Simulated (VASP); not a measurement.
# Si (Fd-3m) in VASP: single point with r2SCAN

Aim: the single point of Si with r2SCAN.

Program: VASP 6.6.1. These are calculated values, not measurements. Logs are shortened: lines on timing, memory, paths and dates and some standing lists are left out, and cuts for length are marked.

## Step 1: Starting point

The structure is cubic, space group Fd-3m (No. 227). The conventional cell has a = 5.427 Å, b = 5.427 Å, c = 5.427 Å, α = 90.00°, β = 90.00°, γ = 90.00°. Si (site symmetry -43m) has 4 Si at 2.35 Å as nearest neighbours.

## Step 2: Single point, r2SCAN

File POSCAR:

```
Si
1.0
    0.0000000000      2.7135600000      2.7135600000
    2.7135600000      0.0000000000      2.7135600000
    2.7135600000      2.7135600000      0.0000000000
Si
2
Direct
    0.7500000000      0.7500000000      0.7500000000
    0.5000000000      0.5000000000      0.5000000000
```

File INCAR.step1:

```
PREC = Accurate
ENCUT = 520
ISMEAR = 0
SIGMA = 0.01
LREAL = F
LASPH = T
NELM = 60
NBANDS = 11
GGA = PE
ALGO = Normal
EDIFF = 1E-4
LWAVE = T
LCHARG = F
LUSENCCL = F
```

File INCAR.step2:

```
PREC = Accurate
ENCUT = 520
EDIFF = 1E-6
ISMEAR = 0
SIGMA = 0.01
LREAL = F
LASPH = T
NELM = 60
ALGO = Normal
ISIF = 2
LWAVE = F
LCHARG = F
METAGGA = R2SCAN
LMIXTAU = T
NBANDS = 11
ISTART = 1
LUSENCCL = F
```

File KPOINTS:

```
regular mesh
0
Gamma
  6 6 6
```

Potentials or basis: VASP PAW PBE potentials, release 64 (Si).

The run is started by

```
> cat potpaw_PBE.64/Si/POTCAR > POTCAR
> cp INCAR.step1 INCAR
> mpirun -np 1 vasp_std > vasp.out
> cp INCAR.step2 INCAR
> mpirun -np 1 vasp_std > vasp.out
```

OUTCAR:

```text
PREC = Accurate
   ENCUT = 520
   EDIFF = 1E-6
   ISMEAR = 0
   LREAL = F
   LASPH = T
   NELM = 60
   ISIF = 2
   METAGGA = R2SCAN
   ISTART = 1

 ion  position               nearest neighbor table
   1  0.750  0.750  0.750-   2 2.35   2 2.35   2 2.35   2 2.35
   2  0.500  0.500  0.500-   1 2.35   1 2.35   1 2.35   1 2.35

  LATTYP: Found a face centered cubic cell.
 ALAT       =     5.4271200000

  Lattice vectors:

 A1 = (   0.0000000000,   2.7135600000,   2.7135600000)
 A2 = (   2.7135600000,   0.0000000000,   2.7135600000)
 A3 = (   2.7135600000,   2.7135600000,   0.0000000000)

Analysis of symmetry for initial positions (statically):
=====================================================================
 Subroutine PRICEL returns:
 Original cell was already a primitive cell.

 Routine SETGRP: Setting up the symmetry group for a
 face centered cubic supercell.

 Subroutine GETGRP returns: Found 48 space group operations
 (whereof 24 operations were pure point group operations)
 out of a pool of 48 trial point group operations.

The static configuration has the point symmetry T_d .
 The point group associated with its full space group is O_h .

Analysis of symmetry for dynamics (positions and initial velocities):
=====================================================================
 Subroutine PRICEL returns:
 Original cell was already a primitive cell.

 Routine SETGRP: Setting up the symmetry group for a
 face centered cubic supercell.

 Subroutine GETGRP returns: Found 48 space group operations
 (whereof 24 operations were pure point group operations)
 out of a pool of 48 trial point group operations.

The dynamic configuration has the point symmetry T_d .
 The point group associated with its full space group is O_h .

 Subroutine INISYM returns: Found 48 space group operations
 (whereof 24 operations are pure point group operations),
 and found     1 'primitive' translations

----------------------------------------------------------------------------------------

                                     Primitive cell

  volume of cell :      39.9621

  direct lattice vectors                    reciprocal lattice vectors
     0.000000000  2.713560000  2.713560000    -0.184259792  0.184259792  0.184259792
     2.713560000  0.000000000  2.713560000     0.184259792 -0.184259792  0.184259792
     2.713560000  2.713560000  0.000000000     0.184259792  0.184259792 -0.184259792

  length of vectors
     3.837553354  3.837553354  3.837553354     0.319147321  0.319147321  0.319147321

  position of ions in fractional coordinates (direct lattice)
     0.750000000  0.750000000  0.750000000
     0.500000000  0.500000000  0.500000000

  ion indices of the primitive-cell ions
   primitive index   ion index
                 1           1
                 2           2

----------------------------------------------------------------------------------------

 KPOINTS: regular mesh

Automatic generation of k-mesh.
 Grid dimensions read from file:
 generate k-points for:    6    6    6

 Generating k-lattice:

  Cartesian coordinates                     Fractional coordinates (reciprocal lattice)
    -0.030709965  0.030709965  0.030709965     0.166666667  0.000000000  0.000000000
     0.030709965 -0.030709965  0.030709965     0.000000000  0.166666667  0.000000000
     0.030709965  0.030709965 -0.030709965     0.000000000  0.000000000  0.166666667

  Length of vectors
     0.053191220  0.053191220  0.053191220

  Shift w.r.t. Gamma in fractional coordinates (k-lattice)
     0.000000000  0.000000000  0.000000000

 Subroutine IBZKPT returns following result:
 ===========================================

 Found     16 irreducible k-points:

 Following reciprocal coordinates:
            Coordinates               Weight
  0.000000  0.000000  0.000000      1.000000
  0.166667  0.000000  0.000000      8.000000
  0.333333  0.000000  0.000000      8.000000
  0.500000  0.000000  0.000000      4.000000
  0.166667  0.166667  0.000000      6.000000
  0.333333  0.166667  0.000000     24.000000
[... 8 lines left out ...]
 -0.333333  0.333333  0.166667     24.000000
 -0.333333  0.500000  0.166667     12.000000
   k-points           NKPTS =     16   k-points in BZ     NKDIM =     16   number of bands    NBANDS=     11
   number of dos      NEDOS =    301   number of ions     NIONS =      2
   total plane-waves  NPLWV =  27000
   dimension x,y,z NGX =    30 NGY =   30 NGZ =   30
   dimension x,y,z NGXF=    60 NGYF=   60 NGZF=   60
   ions per type =               2
   NGX,Y,Z   is equivalent  to a cutoff of  13.00, 13.00, 13.00 a.u.
   NGXF,Y,Z  is equivalent  to a cutoff of  25.99, 25.99, 25.99 a.u.
 SYSTEM =  unknown system
   PREC   = accura    normal or accurate (medium, high low for compatibility)
   ISTART =      1    job   : 0-new  1-cont  2-samecut
   ICHARG =      0    charge: 1-file 2-atom 10-const
   ISPIN  =      1    spin polarized calculation?
   LNONCOLLINEAR =      F non collinear calculations
   LSORBIT =      F    spin-orbit coupling
   LASPH  =      T    aspherical Exc in radial PAW
   ENCUT  =  520.0 eV  38.22 Ry    6.18 a.u.   7.14  7.14  7.14*2*pi/ulx,y,z
   NELM   =     60;   NELMIN=  2; NELMDL=  0     # of ELM steps
   EDIFF  = 0.1E-05   stopping-criterion for ELM
   LREAL  =      F    real-space projection
   EDIFFG = 0.1E-04   stopping-criterion for IOM
   NSW    =      0    number of steps for IOM
   IBRION =     -1    ionic relax: 0-MD 1-quasi-New 2-CG
   NFREE  =      0    steps in history (QN), initial steepest desc. (CG)
   ISIF   =      2    stress and relaxation
   ISYM   =      2    0-nonsym 1-usesym 2-fastsym
   POTIM  = 0.5000    time-step for ionic-motion
   TEBEG  =    0.0;   TEEND  =   0.0 temperature during run
   PSTRESS=    0.0 pullay stress
   NELECT =       8.0000    total number of electrons
   NUPDOWN=      -1.0000    fix difference up-down
   EMIN   =  10.00;   EMAX   =-10.00  energy-range for DOS
   EFERMI =   0.00;   METHOD = LEGACY
   ISMEAR =     0;   SIGMA  =   0.01  broadening in eV -4-tet -1-fermi 0-gaus
   EFERMI_NEDOS =   21; number of points for ismear=-14 and -15
   IALGO  =     38    algorithm
   IMIX   =      4    mixing-type and parameters
     AMIX     =   0.40;   BMIX     =  1.00
     AMIX_MAG =   1.60;   BMIX_MAG =  1.00
  volume/ion in A,a.u.               =      19.98       134.84
  Fermi-wavevector in a.u.,A,eV,Ry     =   0.957684  1.809760 12.478691  0.917158
  Thomas-Fermi vector in A             =   2.086724
   LORBIT       =      0    0 simple, 1 ext, 2 COOP (PROOUT), +10 PAW based schemes
   METAGGA = R2SCAN    functional components
   LHFCALC =     F    Hartree Fock is set to
   AEXX    =    0.0000 exact exchange contribution
   IVDW    =     0    specifies the selected vdW correction
   LEPSILON=     F    determine dielectric tensor
   LRPA    =     F    only Hartree local field effects (RPA)
 non-spin polarized calculation
 Gauss-broadening in eV      SIGMA  =   0.01
  energy-cutoff  :      520.00
  volume of cell :       39.96
 maximum number of plane-waves:      1090
 NGX is ok and might be reduce to    30
   NGX = 15   NGY = 15   NGZ = 15

 number of electron       8.0000000 magnetization

 Free energy of the ion-electron system (eV)
  ---------------------------------------------------
  ext. energy  EPLUGINS =         0.00000000
  ---------------------------------------------------
  free energy    TOTEN  =       -17.52827986 eV

  energy without entropy =      -17.52827986  energy(sigma->0) =      -17.52827986

 E-fermi :   5.8920     XC(G=0):  -9.8593

 val. band max:        5.7644307393   @ k =   0.0000   0.0000   0.0000
 cond. band min:       6.6783858920   @ k =   0.5000   0.5000   0.0000
 fundamental gap:      0.9139551527
 Fermi energy:         5.8919967692

 k-point     1 :       0.0000    0.0000    0.0000
  band No.  band energies     occupation
      1      -6.7761      2.00000
      2       5.7644      2.00000
      3       5.7644      2.00000
      4       5.7644      2.00000
      5       8.5222      0.00000
      6       8.5222      0.00000
      7       8.5222      0.00000
      8       9.7795      0.00000
      9      13.8883      0.00000
     10      13.8883      0.00000
     11      14.4718      0.00000

 k-point     2 :       0.1667    0.0000    0.0000
  band No.  band energies     occupation
      1      -6.3953      2.00000
      2       3.3111      2.00000
      3       5.2872      2.00000
      4       5.2872      2.00000
      5       8.4439      0.00000
      6       9.2100      0.00000
      7       9.2100      0.00000
      8      11.8296      0.00000
      9      13.2573      0.00000
     10      13.2573      0.00000
     11      15.6021      0.00000

 k-point     3 :       0.3333    0.0000    0.0000
  band No.  band energies     occupation
      1      -5.3244      2.00000
      2       0.2088      2.00000
      3       4.7012      2.00000
      4       4.7012      2.00000
      5       7.8808      0.00000
      6       9.5250      0.00000
      7       9.5250      0.00000
      8      14.2376      0.00000
      9      14.2376      0.00000
     10      14.2675      0.00000
     11      15.6579      0.00000

 k-point     4 :       0.5000    0.0000    0.0000
  band No.  band energies     occupation
      1      -4.3179      2.00000
      2      -1.5139      2.00000
      3       4.4894      2.00000
      4       4.4894      2.00000
      5       7.6566      0.00000
      6       9.3489      0.00000
      7       9.3489      0.00000
      8      14.1030      0.00000
      9      16.9306      0.00000
     10      16.9306      0.00000
     11      17.8850      0.00000

 k-point     5 :       0.1667    0.1667    0.0000
  band No.  band energies     occupation
      1      -6.2656      2.00000
      2       3.7018      2.00000
      3       4.5041      2.00000
      4       4.5041      2.00000
      5       7.6727      0.00000
      6      10.4190      0.00000
      7      10.4190      0.00000
      8      10.5106      0.00000
      9      12.9589      0.00000
     10      14.4605      0.00000
     11      16.3066      0.00000
[... 99 lines left out ...]
 k-point    13 :       0.5000    0.5000    0.0000
  band No.  band energies     occupation
      1      -2.4002      2.00000
      2      -2.4002      2.00000
      3       2.7463      2.00000
      4       2.7463      2.00000
      5       6.6784      0.00000
      6       6.6784      0.00000
      7      16.6655      0.00000
      8      16.6655      0.00000
      9      17.3900      0.00000
     10      17.3900      0.00000
     11      19.0004      0.00000

 k-point    14 :       0.5000    0.3333    0.1667
  band No.  band energies     occupation
      1      -4.3610      2.00000
      2      -0.1050      2.00000
      3       2.0304      2.00000
      4       3.3525      2.00000
      5       8.8899      0.00000
      6       9.7982      0.00000
      7      10.3814      0.00000
      8      13.3307      0.00000
      9      15.3856      0.00000
     10      16.3689      0.00000
     11      19.7089      0.00000

 k-point    15 :      -0.3333    0.3333    0.1667
  band No.  band energies     occupation
      1      -3.3210      2.00000
      2      -1.3743      2.00000
      3       1.5753      2.00000
      4       2.8633      2.00000
      5       9.4068      0.00000
      6       9.6641      0.00000
      7      12.3096      0.00000
      8      12.7900      0.00000
      9      13.8619      0.00000
     10      17.6021      0.00000
     11      18.5392      0.00000

 k-point    16 :      -0.3333    0.5000    0.1667
  band No.  band energies     occupation
      1      -2.2738      2.00000
      2      -2.2738      2.00000
      3       1.9432      2.00000
      4       1.9432      2.00000
      5       8.7916      0.00000
      6       8.7916      0.00000
      7      13.0340      0.00000
      8      13.0340      0.00000
      9      17.0617      0.00000
     10      17.0617      0.00000
     11      19.5840      0.00000

------------------------ aborting loop because EDIFF is reached ----------------------------------------

  FORCE on cell =-STRESS in cart. coord.  units (eV):
  Direction    XX          YY          ZZ          XY          YZ          ZX
  --------------------------------------------------------------------------------------
  -------------------------------------------------------------------------------------
  Total        0.1903867      0.1903867      0.1903867      0.0000000     -0.0000000      0.0000000
  in kB        7.6330656      7.6330656      7.6330656      0.0000000     -0.0000000      0.0000000
  external PRESSURE =       7.6330656 kB  Pullay stress =       0.0000000 kB

 VOLUME and BASIS-vectors are now :
 -----------------------------------------------------------------------------
  energy-cutoff  :      520.00
  volume of cell :       39.96
      direct lattice vectors                 reciprocal lattice vectors
     0.000000000  2.713560000  2.713560000    -0.184259792  0.184259792  0.184259792
     2.713560000  0.000000000  2.713560000     0.184259792 -0.184259792  0.184259792
     2.713560000  2.713560000  0.000000000     0.184259792  0.184259792 -0.184259792

 POSITION                                       TOTAL-FORCE (eV/Angst)
 -----------------------------------------------------------------------------------
      4.07034      4.07034      4.07034         0.000000      0.000000      0.000000
      2.71356      2.71356      2.71356        -0.000000     -0.000000     -0.000000
 -----------------------------------------------------------------------------------
    total drift:                                0.000000     -0.000000     -0.000000

  FREE ENERGIE OF THE ION-ELECTRON SYSTEM (eV)
  ---------------------------------------------------
  free  energy   TOTEN  =       -17.5282798601 eV

  energy  without entropy=      -17.5282798601  energy(sigma->0) =      -17.52827986
```

Wall time 33 s (1 × NVIDIA H100 80GB with 1 thread of AMD EPYC 7R13 (Zen 3), shared host); peak memory 1.2 GiB.

Results:

* Free energy: -17.5283 eV
* Pressure: 0.8 GPa
* Band gap on the k mesh: 0.91 eV, indirect (least direct gap 2.76 eV)

Caveat: the PAW data sets were made with another functional, which shifts forces and pressure a little.
